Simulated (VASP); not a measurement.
## BaAs: a set of VASP runs

Several runs on BaAs, each with its own level, job or cell. The steps: rough relaxation of the start cell, reference run and full relaxation (r2SCAN + D3(BJ), cell expanded, through ASE). The cell is invented: other elements were put on sites of a known structure type. It may not be a known or stable phase.

Main program and level: VASP 6.6.1; PBE; plane waves and PAW (Ba_sv, As), in the first sound run; inputs show where later runs differ.

### 1. The structure

Before any relaxation, the start is as follows. Symmetry: Pm-3m, No. 221, cubic system. The conventional cell has a = 4.025 Å, b = 4.025 Å, c = 4.025 Å, α = 90.00°, β = 90.00°, γ = 90.00°. Nearest to Ba lie 8 As at 3.49 Å. As has 8 Ba at 3.49 Å nearest. Farther neighbours are not listed.

Structure file:

```
Ba As
1.0
     4.02459    0.00000    0.00000
     0.00000    4.02459    0.00000
     0.00000    0.00000    4.02459
Ba As
1 1
Direct
  0.00000 0.00000 0.00000
  0.50000 0.50000 0.50000
```

### 2. Rough relaxation of the start cell

The start is only an estimate, so a cheap relaxation brings it near a minimum before any careful run. PBE, the usual starting point, adds the gradient of the density.

File INCAR:

```
SYSTEM = BaAs
PREC = Normal
ENCUT = 400
EDIFF = 1E-05
NELM = 60
ISMEAR = -1
SIGMA = 0.05
LREAL = .FALSE.
ALGO = Fast
GGA = PE
NBANDS = 13
LORBIT = 11
LWAVE = .FALSE.
LCHARG = .FALSE.
IBRION = 2
NSW = 40
ISIF = 3
EDIFFG = -0.04
```

File POSCAR:

```
BaAs
1.0
    4.0245855900      0.0000000000      0.0000000000
    0.0000000000      4.0245855900      0.0000000000
    0.0000000000      0.0000000000      4.0245855900
Ba As
1 1
Direct
    0.0000000000      0.0000000000      0.0000000000
    0.5000000000      0.5000000000      0.5000000000
```

File KPOINTS:

```
Automatic mesh
0
Gamma
4 4 4
0 0 0
```

Potentials, in the order of the species: Ba_sv and As (PBE family, release 64).

Run with:

```sh
> mpirun -np 1 vasp_std
```

The log of the run:

```text
[banner, memory and clock lines left out]
running    1 mpi-ranks, on    1 nodes
 distrk:  each k-point on    1 cores,    1 groups
 distr:  one band on    1 cores,    1 groups

 POSCAR found type information on POSCAR BaAs
 POSCAR found :  2 types and       2 ions
 LDA part: xc-table for (Slater+PW92), standard interpolation
 POSCAR, INCAR and KPOINTS ok, starting setup
 FFT: planning ... GRIDC
 FFT: planning ... GRID_SOFT
 FFT: planning ... GRID
 WAVECAR not read
 entering main loop
       N       E                     dE             d eps       ncg     rms          rms(c)
DAV:   1     0.569704167198E+02    0.56970E+02   -0.53161E+03   260   0.771E+02
DAV:   2    -0.546140355905E+01   -0.62432E+02   -0.59530E+02   325   0.152E+02
DAV:   3    -0.821285934213E+01   -0.27515E+01   -0.27286E+01   353   0.319E+01
DAV:   4    -0.828068731649E+01   -0.67828E-01   -0.67783E-01   321   0.500E+00
DAV:   5    -0.828248270316E+01   -0.17954E-02   -0.17953E-02   370   0.667E-01    0.339E+00
RMM:   6    -0.821429276139E+01    0.68190E-01   -0.77983E-02   263   0.134E+00    0.206E+00
RMM:   7    -0.820942537909E+01    0.48674E-02   -0.11402E-01   271   0.175E+00    0.372E-01
RMM:   8    -0.820977201012E+01   -0.34663E-03   -0.14484E-02   270   0.755E-01    0.835E-02
RMM:   9    -0.820994995042E+01   -0.17794E-03   -0.41740E-03   277   0.335E-01    0.763E-02
RMM:  10    -0.821002840563E+01   -0.78455E-04   -0.80201E-04   280   0.142E-01    0.303E-02
RMM:  11    -0.821005767002E+01   -0.29264E-04   -0.20984E-04   258   0.638E-02    0.121E-02
RMM:  12    -0.821006034628E+01   -0.26763E-05   -0.32359E-05   194   0.293E-02
   1 F= -.82100603E+01 E0= -.81942611E+01  d E =-.821006E+01
 curvature:   0.00 expect dE= 0.000E+00 dE for cont linesearch  0.000E+00
 trial: gam= 0.00000 g(F)=  0.000E+00 g(S)=  0.399E-02 ort = 0.000E+00 (trialstep = 0.100E+01)
 search vector abs. value=  0.399E-02
 bond charge predicted
       N       E                     dE             d eps       ncg     rms          rms(c)
DAV:   1    -0.822941707057E+01   -0.19359E-01   -0.50938E-01   305   0.495E+00    0.626E-01
RMM:   2    -0.821606207490E+01    0.13355E-01   -0.21522E-02   260   0.115E+00    0.301E-01
RMM:   3    -0.821151989081E+01    0.45422E-02   -0.18722E-02   264   0.872E-01    0.568E-02
RMM:   4    -0.821179665115E+01   -0.27676E-03   -0.20241E-03   288   0.244E-01    0.558E-02
RMM:   5    -0.821182694239E+01   -0.30291E-04   -0.20673E-04   270   0.794E-02    0.578E-02
RMM:   6    -0.821184413082E+01   -0.17188E-04   -0.77483E-05   249   0.447E-02    0.724E-02
RMM:   7    -0.821203136833E+01   -0.18724E-03   -0.82717E-04   308   0.212E-01    0.839E-02
RMM:   8    -0.821188303219E+01    0.14834E-03   -0.24738E-04   274   0.108E-01    0.286E-02
RMM:   9    -0.821187705483E+01    0.59774E-05   -0.43509E-05   236   0.371E-02
   2 F= -.82118771E+01 E0= -.81961720E+01  d E =-.181671E-02
 trial-energy change:   -0.001817  1 .order   -0.001999   -0.003990   -0.000008
 step:   1.0029(harm=  1.0021)  dis= 0.00000  next Energy=    -8.211877 (dE=-0.182E-02)
 reached required accuracy - stopping structural energy minimisation
```

The job ended after 7.2 s (1 MPI rank of AMD EPYC 7R43, shared host; peak memory 0.09 GiB).

The logs omit lines about the potential files and the build; timing stands in the text.

OUTCAR, selected parts (step 2):

```text
ion  position               nearest neighbor table
   1  0.000  0.000  0.000-   2 3.49   2 3.49   2 3.49   2 3.49   2 3.49   2 3.49   2 3.49   2 3.49

  LATTYP: Found a simple cubic cell.
 ALAT       =     4.0245855900

 Subroutine GETGRP returns: Found 48 space group operations
 (whereof 48 operations were pure point group operations)

The static configuration has the point symmetry O_h .

 Found     10 irreducible k-points:

   k-points           NKPTS =     10   k-points in BZ     NKDIM =     10   number of bands    NBANDS=     13

   dimension x,y,z NGX =    20 NGY =   20 NGZ =   20
   dimension x,y,z NGXF=    40 NGYF=   40 NGZF=   40

   ENCUT  =  400.0 eV  29.40 Ry    5.42 a.u.   6.56  6.56  6.56*2*pi/ulx,y,z

   NELECT =      15.0000    total number of electrons

 k-points in reciprocal lattice and weights: Automatic mesh
   0.00000000  0.00000000  0.00000000       0.016
   0.25000000  0.00000000  0.00000000       0.094
   0.50000000  0.00000000  0.00000000       0.047
   0.25000000  0.25000000  0.00000000       0.188
   0.50000000  0.25000000  0.00000000       0.188
   0.50000000  0.50000000  0.00000000       0.047
   0.25000000  0.25000000  0.25000000       0.125
   0.50000000  0.25000000  0.25000000       0.188
   0.50000000  0.50000000  0.25000000       0.094
   0.50000000  0.50000000  0.50000000       0.016

 average (electrostatic) potential at core
       1 -37.0300       2 -50.9091

 E-fermi :   2.9085

 k-point     1 :       0.0000    0.0000    0.0000
  band No.  band energies     occupation
      1     -24.9308      2.00000
      2      -9.8927      2.00000
      3      -9.8927      2.00000
      4      -9.8927      2.00000
      5      -7.1127      2.00000
      6       3.2956      0.00087
      7       3.2956      0.00087
      8       3.2956      0.00087
      9       3.6882      0.00000
     10       3.6882      0.00000
    ...

 k-point     2 :       0.2500    0.0000    0.0000
  band No.  band energies     occupation
    ...
      4      -9.8540      2.00000
      5      -6.6182      2.00000
      6       1.0858      2.00000
      7       2.9192      0.89364
      8       2.9192      0.89364
      9       4.0599      0.00000
     10       5.6046      0.00000
     11       7.8120      0.00000
     12       8.4765      0.00000
     13       8.4818      0.00000

 k-point     3 :       0.5000    0.0000    0.0000
  band No.  band energies     occupation
    ...
      4      -9.8145      2.00000
      5      -6.1441      2.00000
      6      -0.1353      2.00000
      7       2.5681      1.99779
      8       2.5681      1.99779
      9       4.5861      0.00000
     10       8.3141      0.00000
     11       8.4995      0.00000
     12       8.6659      0.00000
     13       8.7370      0.00000

  Total        0.0004848      0.0004848      0.0004848      0.0000000      0.0000000      0.0000000
  in kB        0.0117163      0.0117163      0.0117163      0.0000000      0.0000000      0.0000000
  external PRESSURE =       0.0117163 kB  Pullay stress =       0.0000000 kB

  energy-cutoff  :      400.00
  volume of cell :       66.30
      direct lattice vectors                 reciprocal lattice vectors
     4.047379739  0.000000000  0.000000000     0.247073431  0.000000000  0.000000000
    -0.000000000  4.047379739  0.000000000    -0.000000000  0.247073431 -0.000000000
    -0.000000000  0.000000000  4.047379739    -0.000000000 -0.000000000  0.247073431

 POSITION                                       TOTAL-FORCE (eV/Angst)
 -----------------------------------------------------------------------------------
      0.00000      0.00000      0.00000         0.000000      0.000000      0.000000
      2.02369      2.02369      2.02369        -0.000000      0.000000      0.000000
 -----------------------------------------------------------------------------------
    total drift:                               -0.000000      0.000000      0.000000

  FREE ENERGIE OF THE ION-ELECTRON SYSTEM (eV)
  ---------------------------------------------------
  free  energy   TOTEN  =        -8.2118770548 eV

  energy  without entropy=       -8.1804668715  energy(sigma->0) =       -8.19617196

 reached required accuracy - stopping structural energy minimisation

 total charge
# of ion       s       p       d       tot
------------------------------------------
    1        2.019   5.598   0.299   7.916
    2        1.249   1.446   0.005   2.700
--------------------------------------------------
tot          3.269   7.043   0.305  10.616

[... 3 further parts left out ...]
```

This run has no spin polarisation. Its electron count is odd, so without a moment it is a metal by construction. The k-mesh is coarse for a metal. Harder data sets than Ba_sv exist (the GW ones), and pressures, volumes and forces can shift noticeably with them. This relaxation is a rough one on cheap settings, only to bring the start near its minimum. The run keeps the 48 symmetry operations of its start, so it cannot find a distortion of lower symmetry.

Relaxation path:

```tsv
step	energy less that of the first step (eV)	largest force (eV/Å)	pressure (GPa)	volume (Å³)
1	0.0000	0.0000	0.58	65.19
2	-0.0018	0.0000	0.00	66.30
```

```tsv
conventional cell, symmetrised	before	after	change
a (Å)	4.025	4.047	+0.6 %
b (Å)	4.025	4.047	+0.6 %
c (Å)	4.025	4.047	+0.6 %
volume (Å³/atom)	32.59	33.15	+1.7 %
```

The relaxed structure:

```xyz
2
Lattice="4.0474 0.0000 0.0000 0.0000 4.0474 0.0000 0.0000 0.0000 4.0474" Properties=species:S:1:pos:R:3 pbc="T T T"
Ba    0.0000    0.0000    0.0000
As    2.0237    2.0237    2.0237
```

Numbers from this step:

```yaml
electrons: 15
bands: 13
irreducible_k_points: 10
symmetry_operations: 48
free_energy_toten: -8.212 eV
energy_at_zero_smearing: -8.196 eV
fermi_energy: 2.909 eV
pressure: 0.001172 GPa
metallic: yes
scf_cycles_over_all_ionic_steps: 21
```

It ends with forces that vanish by symmetry and a pressure of 0.00 GPa.

### 3. Reference run

A single point gives energy, forces and stress at these settings.

File INCAR:

```
SYSTEM = BaAs
PREC = Accurate
ENCUT = 400
EDIFF = 1E-06
NELM = 100
ISMEAR = -1
SIGMA = 0.05
LREAL = .FALSE.
ALGO = Normal
GGA = PE
NBANDS = 13
LORBIT = 11
LWAVE = .FALSE.
LCHARG = .FALSE.
ISIF = 2
```

File POSCAR:

```
BaAs
1.0
    4.0473797389      0.0000000000      0.0000000000
    0.0000000000      4.0473797389      0.0000000000
    0.0000000000      0.0000000000      4.0473797389
Ba As
1 1
Direct
    0.0000000000      0.0000000000      0.0000000000
    0.5000000000      0.5000000000      0.5000000000
```

File KPOINTS:

```
Automatic mesh
0
Gamma
6 6 6
0 0 0
```

Run with:

```sh
> mpirun -np 1 vasp_std
```

The log of the run:

```text
[... set-up lines as in an earlier step ...]
 entering main loop
       N       E                     dE             d eps       ncg     rms          rms(c)
DAV:   1     0.608781029018E+02    0.60878E+02   -0.51837E+03   520   0.766E+02
DAV:   2    -0.517346341476E+01   -0.66052E+02   -0.62417E+02   668   0.152E+02
DAV:   3    -0.818518327446E+01   -0.30117E+01   -0.29422E+01   679   0.336E+01
DAV:   4    -0.824004761762E+01   -0.54864E-01   -0.54834E-01   662   0.459E+00
DAV:   5    -0.824196409094E+01   -0.19165E-02   -0.19164E-02   777   0.643E-01    0.330E+00
DAV:   6    -0.817841167658E+01    0.63552E-01   -0.81167E-02   667   0.172E+00    0.203E+00
DAV:   7    -0.817274550964E+01    0.56662E-02   -0.68315E-02   748   0.172E+00    0.396E-01
DAV:   8    -0.817388956624E+01   -0.11441E-02   -0.69512E-03   560   0.526E-01    0.936E-02
DAV:   9    -0.817422315501E+01   -0.33359E-03   -0.61468E-04   660   0.203E-01    0.421E-02
DAV:  10    -0.817423642475E+01   -0.13270E-04   -0.55733E-05   620   0.533E-02    0.184E-02
DAV:  11    -0.817423701804E+01   -0.59329E-06   -0.23150E-05   714   0.260E-02    0.844E-03
DAV:  12    -0.817423552158E+01    0.14965E-05   -0.15975E-06   594   0.950E-03    0.145E-03
DAV:  13    -0.817423571928E+01   -0.19770E-06   -0.84864E-08   335   0.186E-03
   1 F= -.81742357E+01 E0= -.81670517E+01  d E =-.143680E-01
```

Run time: 23 s. Hardware: 1 MPI rank; peak memory 0.12 GiB.

OUTCAR, selected parts (step 3):

```text
  LATTYP: Found a simple cubic cell.
 ALAT       =     4.0473797389

The static configuration has the point symmetry O_h .

 Found     20 irreducible k-points:

   k-points           NKPTS =     20   k-points in BZ     NKDIM =     20   number of bands    NBANDS=     13

   dimension x,y,z NGX =    28 NGY =   28 NGZ =   28
   dimension x,y,z NGXF=    56 NGYF=   56 NGZF=   56

   ENCUT  =  400.0 eV  29.40 Ry    5.42 a.u.   6.60  6.60  6.60*2*pi/ulx,y,z

   NELECT =      15.0000    total number of electrons

 E-fermi :   2.6854

 k-point     1 :       0.0000    0.0000    0.0000
  band No.  band energies     occupation
      1     -24.9194      2.00000
      2      -9.8817      2.00000
      3      -9.8817      2.00000
      4      -9.8817      2.00000
      5      -7.1355      2.00000
      6       3.2772      0.00001
      7       3.2772      0.00001
      8       3.2772      0.00001
      9       3.6874      0.00000
     10       3.6874      0.00000
    ...

 k-point     2 :       0.1667    0.0000    0.0000
  band No.  band energies     occupation
    ...
      2     -10.1286      2.00000
      3      -9.8624      2.00000
      4      -9.8624      2.00000
      5      -6.8795      2.00000
      6       1.8625      2.00000
      7       3.0872      0.00065
      8       3.0872      0.00065
      9       3.8611      0.00000
     10       4.7497      0.00000
     11       6.9787      0.00000
    ...

  Total       -0.0790300     -0.0790300     -0.0790300     -0.0000000     -0.0000000     -0.0000000
  in kB       -1.9097677     -1.9097677     -1.9097677     -0.0000000     -0.0000000     -0.0000000
  external PRESSURE =      -1.9097677 kB  Pullay stress =       0.0000000 kB

  energy-cutoff  :      400.00
  volume of cell :       66.30
      direct lattice vectors                 reciprocal lattice vectors
     4.047379739  0.000000000  0.000000000     0.247073431  0.000000000  0.000000000
     0.000000000  4.047379739  0.000000000     0.000000000  0.247073431  0.000000000
     0.000000000  0.000000000  4.047379739     0.000000000  0.000000000  0.247073431

 POSITION                                       TOTAL-FORCE (eV/Angst)
 -----------------------------------------------------------------------------------
      0.00000      0.00000      0.00000         0.000000      0.000000      0.000000
      2.02369      2.02369      2.02369         0.000000      0.000000      0.000000
 -----------------------------------------------------------------------------------
    total drift:                                0.000000      0.000000      0.000000

  FREE ENERGIE OF THE ION-ELECTRON SYSTEM (eV)
  ---------------------------------------------------
  free  energy   TOTEN  =        -8.1742357193 eV

  energy  without entropy=       -8.1598676989  energy(sigma->0) =       -8.16705171

 total charge
# of ion       s       p       d       tot
------------------------------------------
    1        2.020   5.594   0.302   7.917
    2        1.252   1.440   0.006   2.697
--------------------------------------------------
tot          3.272   7.034   0.308  10.614

[... 1 part as in an earlier step ...]

[... 7 further parts left out ...]
```

This step gave:

* SCF cycles: 13
* irreducible k-points: 20
* free energy (TOTEN): -8.174 eV
* energy at zero smearing: -8.167 eV
* Fermi energy: 2.685 eV
* pressure: -0.1910 GPa

The pressure is -0.19 GPa and the largest force 0.000 eV/Å.

[end of part 1 of 2]

[Lines on the potential files, build, host, timing and source positions are cut from VASP's logs without a mark.]

[Logs are printed without paths, hosts, clocks, repeated set-up lines and the standing remarks that a program may print on its own settings, such as how far it seeks lower states.]

[Hosts, paths, dates, database ids (printed as entryN), source tags and the programs' standing remarks are cut or masked in the printed files.]

[A measured line is paired with the nearest computed mode of its activity, which favours agreement.]

[In band tables of VASP the shares of atoms and orbitals are scaled to a sum of 1 inside the atoms' spheres.]
